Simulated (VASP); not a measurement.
CaAlSiH, 4 atoms in the cell. Symmetry: P3m1, No. 156, trigonal system. Conventional cell: a = 4.171 Å, b = 4.171 Å, c = 4.729 Å, α = 90.00°, β = 90.00°, γ = 120.00°. Around Ca (site symmetry 3m) lie 3 H at 2.44 Å. Al (site symmetry 3m) has 1 H at 1.77 Å as nearest neighbours. Around Si (site symmetry 3m) lie 3 Al at 2.46 Å. Around H (site symmetry 3m) lie 1 Al at 1.77 Å. The cell comes from a database or a generator and needn't be the stable form of this composition.

| Quantity | Value |
| --- | --- |
| Program | VASP 6.6.1 |
| Task | single point |
| Functional | PBE |
| Potentials or basis | VASP PAW PBE potentials, release 64 (Ca_sv, Al, Si, H) |
| Cutoff | 520 eV |
| k mesh | 5 × 5 × 4 |
| Occupations | fermi-dirac, width 0.1 eV |
| Spin | no spin polarisation |
| Dipole correction | no |
| Further INCAR settings | ALGO = Fast; EDIFF = 1e-06; NBANDS = 17 |

Potentials or basis: VASP PAW PBE potentials, release 64 (Ca_sv, Al, Si, H).

Run with:

```console
$ cat potpaw_PBE.64/Ca_sv/POTCAR potpaw_PBE.64/Al/POTCAR potpaw_PBE.64/Si/POTCAR potpaw_PBE.64/H/POTCAR > POTCAR
$ mpirun -np 1 vasp_std > vasp.out
```

Hardware: 1 thread of Intel(R) Xeon(R) 6975P-C (Granite Rapids), on a shared host.

Question: Estimate the wall time of this run.

Answer: Wall time 14 s on 1 thread of Intel(R) Xeon(R) 6975P-C (Granite Rapids) (shared host), peak memory 0.19 GiB. Counts: scf iterations 19, k points 17.
